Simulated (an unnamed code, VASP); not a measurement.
**Si5C91 (amorphous film on crystalline C with 5 % Si on C sites, (111)) in two plane-wave programs**

Aim: how closely do two programs agree when they are given the same cell, functional and k mesh? The cell is taken from a series of runs on this material, whose earlier steps may have relaxed, scaled, displaced or heated it; both programs get it as it stands.

Program: the unnamed code. Level of theory: plane waves, with VASP 6.6.1 beside it; PBE. Results are calculated unless marked as measured.

### 1. The structure

The cell holds 192 atoms: 182 C and 10 Si. Its edges and angles: a = 10.086 Å, b = 8.735 Å, c = 24.600 Å, α = 90.0°, β = 90.0°, γ = 90.0°. It derives from C (diamond C). As first built, before any earlier steps moved the atoms or strained the cell (in the runner's words): A 2 x 1 x 2 block of diamond C (a = 3.566 A), 5 % of C replaced at random by Si with its (111) planes normal to z; the lower 50 % held fixed, the rest melted at 8000 K for 10 ps and cooled to 500 K at 200 K/ps with the Tersoff potential (Tersoff, Phys. Rev. B 39, 5566 (1989)); then all atoms free for 10 ps at 500 K, under. Minimised at fixed cell. . Vacuum lies along c.

### 2. VASP: single point, PBE

With cell and atoms fixed, the geometry can't cause a difference; cores, projectors, grids and the points listed under the comparison can.

Lines of VASP's logs that name or quote its potential files are left out.

Input file INCAR:

```
SYSTEM = Si5C91
PREC = Accurate
ENCUT = 520
EDIFF = 1E-06
NELM = 120
ISMEAR = -1
SIGMA = 0.05
LREAL = Auto
ALGO = Normal
GGA = PE
NBANDS = 518
LORBIT = 11
LWAVE = .FALSE.
LCHARG = .FALSE.
ISIF = 2
LASPH = .TRUE.
GGA_COMPAT = .FALSE.
```

Input file POSCAR:

```
Si5C91
1.0
   10.0861700000      0.0000000000      0.0000000000
    0.0000000000      8.7348800000      0.0000000000
    0.0000000000      0.0000000000     24.6000500000
C Si
182 10
Direct
    0.1220100000      0.9451000000      0.0221300000
    0.3926900000      0.9324100000      0.1257200000
    0.3956700000      0.9480400000      0.1856200000
    0.1384600000      0.9340900000      0.1252600000
    0.1172700000      0.9441000000      0.1844100000
    0.0092700000      0.2109900000      0.1053900000
    0.0022700000      0.1744100000      0.1748200000
    0.1710700000      0.4777400000      0.0379400000
    0.2481500000      0.5318800000      0.0940900000
    0.1425900000      0.4414600000      0.1241500000
    0.1466900000      0.4425200000      0.1843000000
    0.3887600000      0.4379800000      0.1890700000
    0.2494200000      0.6851600000      0.1227000000
    0.2552300000      0.6696300000      0.1851400000
    0.2598300000      0.1810600000      0.1221100000
    0.2576900000      0.1879700000      0.1841500000
    0.1283100000      0.1062900000      0.2040200000
    0.1269800000      0.1053000000      0.2706600000
    0.3853300000      0.1118700000      0.2034500000
    0.2628400000      0.3556300000      0.2056100000
    0.2499900000      0.3625100000      0.2709600000
    0.0046000000      0.6873500000      0.1222700000
    0.0020600000      0.6888300000      0.1859000000
    0.3804500000      0.5996400000      0.2087400000
    0.3768600000      0.6050400000      0.2758800000
    0.1287400000      0.6028400000      0.2076700000
    0.1255900000      0.6049500000      0.2737100000
    0.9991300000      0.8560600000      0.2053600000
    0.0040500000      0.8571900000      0.2685600000
    0.0075000000      0.3545900000      0.2789100000
[... 156 atom lines left out ...]
    0.2566800000      0.8541600000      0.2105900000
    0.5839300000      0.4971100000      0.9012600000
    0.4574100000      0.7753600000      0.9874500000
    0.6059200000      0.5334000000      0.0074300000
    0.7299800000      0.0034000000      0.0792100000
    0.6369400000      0.2651600000      0.3065500000
```

Input file KPOINTS:

```
Automatic mesh
0
Gamma
1 2 1
0 0 0
```

Potentials, in the order of the species: C and Si (PBE family, release 64).

Started as:

```console
$ export OMP_NUM_THREADS=3
$ mpirun -np 1 vasp_std
```

Numbers of over 12 decimals in the logs are rounded to 6 here.

Output:

```text
[banner, memory and clock lines left out]
running    1 mpi-ranks, on    1 nodes
[...]
Offloading initialized ...    1 GPUs detected
[...]
LDA part: xc-table for (Slater+PW92), standard interpolation
 POSCAR, INCAR and KPOINTS ok, starting setup
[...]
entering main loop
       N       E                     dE             d eps       ncg     rms          rms(c)
DAV:   1     0.442733837878E+04    0.44273E+04   -0.37499E+05  2072   0.135E+03
DAV:   2    -0.115172073786E+04   -0.55791E+04   -0.52534E+04  2618   0.309E+02
DAV:   3    -0.166940536663E+04   -0.51768E+03   -0.50730E+03  2520   0.897E+01
DAV:   4    -0.168867806796E+04   -0.19273E+02   -0.19160E+02  2760   0.179E+01
[...]
DAV:  31    -0.160154882769E+04   -0.33522E-05   -0.20645E-07  1712   0.397E-04    0.306E-04
DAV:  32    -0.160154882932E+04   -0.16273E-05   -0.11897E-07  1640   0.302E-04    0.172E-04
DAV:  33    -0.160154883005E+04   -0.72827E-06   -0.83463E-08  1672   0.235E-04
   1 F= -.16015488E+04 E0= -.16014645E+04  d E =-.168758E+00
```

OUTCAR, selected parts (step 2):

```text
  FREE ENERGIE OF THE ION-ELECTRON SYSTEM (eV)
  ---------------------------------------------------
  free  energy   TOTEN  =     -1601.5488300477 eV

  energy  without entropy=    -1601.3800720364  energy(sigma->0) =    -1601.46445104
```

### 3. The unnamed code: single point, PBE

The unnamed code runs on its default PAW (the set named soft_2) files.

The same cell, functional, mesh and smearing now go to the unnamed code, which takes its cutoff from its data sets.

Input file input.yaml:

```yaml
crystal:
  lattice:
    - [10.08617, 0.0, 0.0]
    - [0.0, 8.73488, 0.0]
    - [0.0, 0.0, 24.60005]
  atoms:
    - { symbol: C, position: [0.12201, 0.9451, 0.02213] }
    - { symbol: Si, position: [0.01077, 0.01713, 0.07997] }
    - { symbol: C, position: [0.39269, 0.93241, 0.12572] }
    - { symbol: C, position: [0.39567, 0.94804, 0.18562] }
    - { symbol: C, position: [0.13846, 0.93409, 0.12526] }
    - { symbol: C, position: [0.11727, 0.9441, 0.18441] }
    - { symbol: C, position: [0.00927, 0.21099, 0.10539] }
    - { symbol: C, position: [0.00227, 0.17441, 0.17482] }
    - { symbol: C, position: [0.17107, 0.47774, 0.03794] }
    - { symbol: C, position: [0.24815, 0.53188, 0.09409] }
    - { symbol: C, position: [0.14259, 0.44146, 0.12415] }
    - { symbol: C, position: [0.14669, 0.44252, 0.1843] }
    - { symbol: Si, position: [0.43573, 0.48375, 0.11113] }
    - { symbol: C, position: [0.38876, 0.43798, 0.18907] }
    - { symbol: C, position: [0.24942, 0.68516, 0.1227] }
    - { symbol: C, position: [0.25523, 0.66963, 0.18514] }
    - { symbol: C, position: [0.25983, 0.18106, 0.12211] }
    - { symbol: C, position: [0.25769, 0.18797, 0.18415] }
    - { symbol: C, position: [0.12831, 0.10629, 0.20402] }
    - { symbol: C, position: [0.12698, 0.1053, 0.27066] }
    - { symbol: C, position: [0.38533, 0.11187, 0.20345] }
    - { symbol: Si, position: [0.38159, 0.11142, 0.27761] }
    - { symbol: C, position: [0.26284, 0.35563, 0.20561] }
    - { symbol: C, position: [0.24999, 0.36251, 0.27096] }
    - { symbol: C, position: [0.0046, 0.68735, 0.12227] }
    - { symbol: C, position: [0.00206, 0.68883, 0.1859] }
    - { symbol: C, position: [0.38045, 0.59964, 0.20874] }
    - { symbol: C, position: [0.37686, 0.60504, 0.27588] }
    - { symbol: C, position: [0.12874, 0.60284, 0.20767] }
    - { symbol: C, position: [0.12559, 0.60495, 0.27371] }
[... 156 atom lines left out ...]
    - { symbol: C, position: [0.63199, 0.7643, 0.29181] }
    - { symbol: C, position: [0.13214, 0.25501, 0.35621] }
    - { symbol: C, position: [0.87953, 0.7789, 0.28914] }
    - { symbol: C, position: [0.17511, 0.72293, 0.53063] }
    - { symbol: C, position: [0.7549, 0.01999, 0.28802] }
    - { symbol: C, position: [0.51929, 0.73616, 0.4503] }
kpoints:
  mp_grid: { grid: [1, 2, 1] }
hamiltonian:
  xc: pbe
scf:
  occupations: { method: fermi_dirac, width: 0.05 }
output:
  forces: true
  populations: true
  dos:
    method: { smearing: { sigma: 0.08 } }
    de: 0.1
    projected: { site_lists: { C: [C], Si: [Si] } }
  eigenvalues: true
  write_density: true
  write_potential: true
  volumetric_format: npy
  elf: true
```

Started as:

```console
$ dft run input.yaml --threads 4 --pin off --max-ram 15872MiB --backend cpu --events-out ev --progress --plain --runs-dir out
```

Output:

```text
Engine: dft, aarch64-unknown-linux-gnu
Pseudopotentials: kind: paw
Pseudopotential: C, paw, valence charge 4, recommended cutoff 420 eV (normal), C.paw
Pseudopotential: Si, paw, valence charge 4, recommended cutoff 420 eV (normal), Si.paw
Functional definition: PBE
  parameter kappa = 0.804
  parameter beta = 0.066725
  exchange = pbe_x(kappa = kappa, mu = beta*pi^2/3)
  correlation = pbe_c(beta = beta)
Crystal: 192 atoms, lattice volume = 2167.301 Å³
Basis set: ecut = 420 eV, 42395 PW (Γ), exchange–correlation on 144×120×360 points (8 copies of the dense FFT grid, shifted against one another)
Bands: 576, of which v1, the nominal top of the filled ones, is band 384 counted from 1 (383 counted from 0)
Symmetry: 1 space group operations
Space group: P1 (ITA 1), of the structure as read, at distance tolerance 1.3e-4 Å
k-points: 2
Non-local potential: C, projectors of the file, l = 0: 2, l = 1: 2, l = 2: 1
Non-local potential: Si, projectors of the file, l = 0: 2, l = 1: 2, l = 2: 2
PAW form: soft (Blöchl's): semilocal exchange-correlation on the pseudo side does not see the compensation charge
PAW one-centre angular grid: C, 110 points (default); XC on 64 Gauss nodes
PAW one-centre angular grid: Si, 110 points (default); XC on 64 Gauss nodes
Initial density: superposition of atomic densities (neutral atoms: chi_scale 0, normalization atom), corrected by the library's trained network
Initial wavefunctions: pseudopotential atomic-orbital guess
Functional: x = pbe(κ = 0.804, μ = 0.219515), c = pbe(β = 0.066725)
SCF iter   1: F=—  HF=-51898.813186 eV  |F-HF|=—  |Δ(HF+E_count)|=         —  Δρ=1.38e-2  dr2=1.18e1  ethr=1.77e-3  ⟨swp⟩=8.0  Hψ=6571  notcnv=0  defer=311
preconditioner: auto → LDOS  [metal: Δε(μ)=0.085 eV  Ē_g=14.802 eV  σ=0.050 eV  W_gap=0.40  n_scr=452 (ndim 8)  ℏωp=22.1 eV  f_vac=0.359  D(μ)=18.32/eV (n_scr^D=68)  β→1.0]
SCF iter   2: F=—  HF=-51898.905261 eV  |F-HF|=—  |Δ(HF+E_count)|=   9.21e-2  Δρ=1.37e-2  dr2=1.42e1  ethr=1.54e-3  ⟨swp⟩=2.0  Hψ=1660  notcnv=0  defer=346
SCF iter   3: F=—  HF=-51897.559544 eV  |F-HF|=—  |Δ(HF+E_count)|=    1.35e0  Δρ=3.34e-3  dr2=5.46e-1  ethr=1.54e-3  ⟨swp⟩=3.0  Hψ=1900  notcnv=0  defer=346
SCF iter   4: F=—  HF=-51897.516602 eV  |F-HF|=—  |Δ(HF+E_count)|=   4.29e-2  Δρ=1.40e-3  dr2=9.19e-2  ethr=7.11e-5  ⟨swp⟩=2.0  Hψ=1664  notcnv=0  defer=348
SCF iter   5: F=—  HF=-51897.508954 eV  |F-HF|=—  |Δ(HF+E_count)|=   7.65e-3  Δρ=7.87e-4  dr2=2.54e-2  ethr=1.20e-5  ⟨swp⟩=2.0  Hψ=1568  notcnv=0  defer=348
SCF iter   6: F=—  HF=-51897.507650 eV  |F-HF|=—  |Δ(HF+E_count)|=   1.30e-3  Δρ=5.39e-4  dr2=1.13e-2  ethr=3.31e-6  ⟨swp⟩=2.0  Hψ=1301  notcnv=0  defer=348
SCF iter   7: F=—  HF=-51897.506872 eV  |F-HF|=—  |Δ(HF+E_count)|=   7.78e-4  Δρ=3.77e-4  dr2=5.41e-3  ethr=1.47e-6  ⟨swp⟩=2.0  Hψ=1227  notcnv=0  defer=348
SCF iter   8: F=—  HF=-51897.506525 eV  |F-HF|=—  |Δ(HF+E_count)|=   3.47e-4  Δρ=2.46e-4  dr2=2.27e-3  ethr=7.04e-7  ⟨swp⟩=2.5  Hψ=1477  notcnv=0  defer=348
SCF iter   9: F=—  HF=-51897.506351 eV  |F-HF|=—  |Δ(HF+E_count)|=   1.74e-4  Δρ=1.19e-4  dr2=5.11e-4  ethr=2.96e-7  ⟨swp⟩=2.0  Hψ=955  notcnv=0  defer=348
SCF iter  10: F=—  HF=-51897.506372 eV  |F-HF|=—  |Δ(HF+E_count)|=   2.02e-5  Δρ=7.62e-5  dr2=2.10e-4  ethr=6.66e-8  ⟨swp⟩=3.0  Hψ=1673  notcnv=0  defer=348
SCF iter  11: F=—  HF=-51897.506367 eV  |F-HF|=—  |Δ(HF+E_count)|=   4.75e-6  Δρ=4.83e-5  dr2=8.48e-5  ethr=2.73e-8  ⟨swp⟩=2.0  Hψ=1213  notcnv=0  defer=348
SCF iter  12: F=—  HF=-51897.506191 eV  |F-HF|=—  |Δ(HF+E_count)|=   1.76e-4  Δρ=2.62e-5  dr2=2.10e-5  ethr=1.10e-8  ⟨swp⟩=2.0  Hψ=1618  notcnv=0  defer=348
SCF iter  13: F=—  HF=-51897.506197 eV  |F-HF|=—  |Δ(HF+E_count)|=   5.96e-6  Δρ=1.54e-5  dr2=8.36e-6  ethr=2.73e-9  ⟨swp⟩=2.5  Hψ=1666  notcnv=0  defer=348
SCF iter  14: F=—  HF=-51897.506197 eV  |F-HF|=—  |Δ(HF+E_count)|=   9.96e-8  Δρ=1.08e-5  dr2=4.10e-6  ethr=1.09e-9  ⟨swp⟩=2.0  Hψ=1216  notcnv=0  defer=348
SCF iter  15: F=—  HF=-51897.506197 eV  |F-HF|=—  |Δ(HF+E_count)|=   2.00e-7  Δρ=7.28e-6  dr2=1.84e-6  ethr=5.34e-10  ⟨swp⟩=3.0  Hψ=1473  notcnv=0  defer=348
SCF iter  16: F=—  HF=-51897.506197 eV  |F-HF|=—  |Δ(HF+E_count)|=   3.07e-7  Δρ=4.98e-6  dr2=8.93e-7  ethr=2.40e-10  ⟨swp⟩=3.0  Hψ=1647  notcnv=0  defer=348
SCF iter  17: F=—  HF=-51897.506197 eV  |F-HF|=—  |Δ(HF+E_count)|=   1.84e-7  Δρ=2.33e-6  dr2=2.03e-7  ethr=1.16e-10  ⟨swp⟩=2.0  Hψ=1205  notcnv=0  defer=348
SCF iter  18: F=-51897.506197 eV  HF=-51897.506197 eV  |F-HF|=2.73e-8  |Δ(HF+E_count)|=   1.76e-8  Δρ=1.49e-6  dr2=6.73e-8  ethr=1.30e-11  ⟨swp⟩=32.5  Hψ=13807  notcnv=0
SCF 1 converged in 18 iterations: F = -51897.506197 eV  dr2 = 6.73e-8
  greatest PAW one-centre occupation: 0.728 electrons in one spin orbital (limit 2), on the Si atom at site 48 (counted from 0), in its partial waves of l = 0
[...]
--- Löwdin populations: 192 sites ---
  site symbol       q [e]
     0      C      4.2458
     1     Si      2.9460
     2      C      4.0070
     3      C      4.2584
     4      C      4.1987
     5      C      4.2614
     6      C      4.2320
     7      C      4.2756
     8      C      3.9699
     9      C      4.2318
    10      C      3.9501
    11      C      4.2766
    12     Si      2.9709
    13      C      4.2043
    14      C      3.9617
    15      C      4.2786
    16      C      3.9778
    17      C      3.9792
    18      C      3.9958
    19      C      3.9887
    20      C      4.2366
    21     Si      2.8346
    22      C      3.9731
    23      C      3.9799
[...]
184      C      3.9654
   185      C      3.9918
   186      C      3.9739
   187      C      4.0085
   188      C      3.9822
   189      C      3.9839
   190      C      3.9843
   191      C      3.9978
  spilling = 0.006388 (of n_electrons = 768.000000)
```

Wall time 7.1 min (4 threads of Arm Neoverse N1, shared host); peak memory 11 GiB.

### 4. Differences

Known differences besides the potentials themselves: the cutoff is 420 eV in the unnamed code and 520 eV in VASP (PREC = Accurate, projectors in real space). Total energies have different zeros and are not compared.

The largest component of a force difference here is 99 meV/Å. Where the cell holds vacuum, a pressure given here is an average over it and none of the material.

### 5. Summary of results

| Quantity | Value |
| --- | --- |
| r.m.s. force difference (single point, PBE) | 18 meV/Å |

In words: The r.m.s. force difference is 18 meV/Å (single point, PBE), beyond the 12 meV/Å picked in this series as the mark of a large difference. What causes the difference of the single point, PBE pair stays open here. Such differences can come from data sets, numerical settings and the points named under the comparisons, not from the functional's error against experiment.

[Lines on the potential files, build, host, timing and source positions are cut from VASP's logs without a mark.]

[Logs are printed without paths, hosts, clocks, repeated set-up lines and the standing remarks that a program may print on its own settings, such as how far it seeks lower states.]

[Hosts, paths, dates, database ids (printed as entryN), source tags and the programs' standing remarks are cut or masked in the printed files.]

[VASP runs that did not converge can be left out without a line of their own.]
